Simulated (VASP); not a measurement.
A run of VASP 6.6.1 is set up as follows.

File POSCAR:

```
LuSb2
1.0
    1.6428930000     -3.1550470000      0.0000000000
    1.6428930000      3.1550470000      0.0000000000
    0.0000000000      0.0000000000      8.6287830000
Lu Sb
1 2
Direct
    0.0000000000      0.0000000000      0.0000000000
    0.0000000000      0.5000000000      0.2885730000
    0.5000000000      0.0000000000      0.7114270000
```

File INCAR.step1:

```
PREC = Accurate
ENCUT = 600
EDIFF = 1E-7
ISMEAR = -1
SIGMA = 0.05
LREAL = False
LASPH = True
NELM = 60
ALGO = Fast
ISIF = 2
LWAVE = False
LCHARG = True
GGA = PE
NBANDS = 16
```

File KPOINTS.step1:

```
regular mesh
0
Gamma
  9 9 3
```

Contents of INCAR.step2:

```
PREC = Accurate
ENCUT = 600
EDIFF = 1E-7
ISMEAR = 0
SIGMA = 0.05
LREAL = False
LASPH = True
NELM = 60
ALGO = Fast
ISIF = 2
LWAVE = False
LCHARG = False
GGA = PE
NBANDS = 16
ICHARG = 11
```

The input KPOINTS.step2:

```
path GXSRAZGYX1A1TY,ZT
15
line-mode
reciprocal
 0.0000000000  0.0000000000  0.0000000000  G
 0.3177870759  0.3177870759  0.0000000000  X

 0.3177870759  0.3177870759  0.0000000000  X
 0.0000000000  0.5000000000  0.0000000000  S

 0.0000000000  0.5000000000  0.0000000000  S
 0.0000000000  0.5000000000  0.5000000000  R

 0.0000000000  0.5000000000  0.5000000000  R
 0.3177870759  0.3177870759  0.5000000000  A

 0.3177870759  0.3177870759  0.5000000000  A
 0.0000000000  0.0000000000  0.5000000000  Z

 0.0000000000  0.0000000000  0.5000000000  Z
 0.0000000000  0.0000000000  0.0000000000  G

 0.0000000000  0.0000000000  0.0000000000  G
-0.5000000000  0.5000000000  0.0000000000  Y

-0.5000000000  0.5000000000  0.0000000000  Y
-0.3177870759  0.6822129241  0.0000000000  X1

-0.3177870759  0.6822129241  0.0000000000  X1
-0.3177870759  0.6822129241  0.5000000000  A1

-0.3177870759  0.6822129241  0.5000000000  A1
-0.5000000000  0.5000000000  0.5000000000  T

-0.5000000000  0.5000000000  0.5000000000  T
-0.5000000000  0.5000000000  0.0000000000  Y

 0.0000000000  0.0000000000  0.5000000000  Z
-0.5000000000  0.5000000000  0.5000000000  T
```

Potentials or basis: VASP PAW PBE potentials, release 64 (Lu_3, Sb), 4f in core.

The run is started by

```console
$ cat potpaw_PBE.64/Lu_3/POTCAR potpaw_PBE.64/Sb/POTCAR > POTCAR
$ cp INCAR.step1 INCAR
$ cp KPOINTS.step1 KPOINTS
$ mpirun -np 1 vasp_std > vasp.out
$ cp INCAR.step2 INCAR
$ cp KPOINTS.step2 KPOINTS
$ mpirun -np 1 vasp_std > vasp.out
```

(1) Predict the band gap along the path.

Results:

(1) none (metal or under the smearing width).

Caveat: spin-orbit coupling is left out, which moves the levels of the heavy elements.

Cost: the PBE band structure behind this (3 atoms in its input) needed 2.8 min of wall time on one MPI rank of Intel Xeon 6975P-C (Granite Rapids). The host was shared with other jobs.
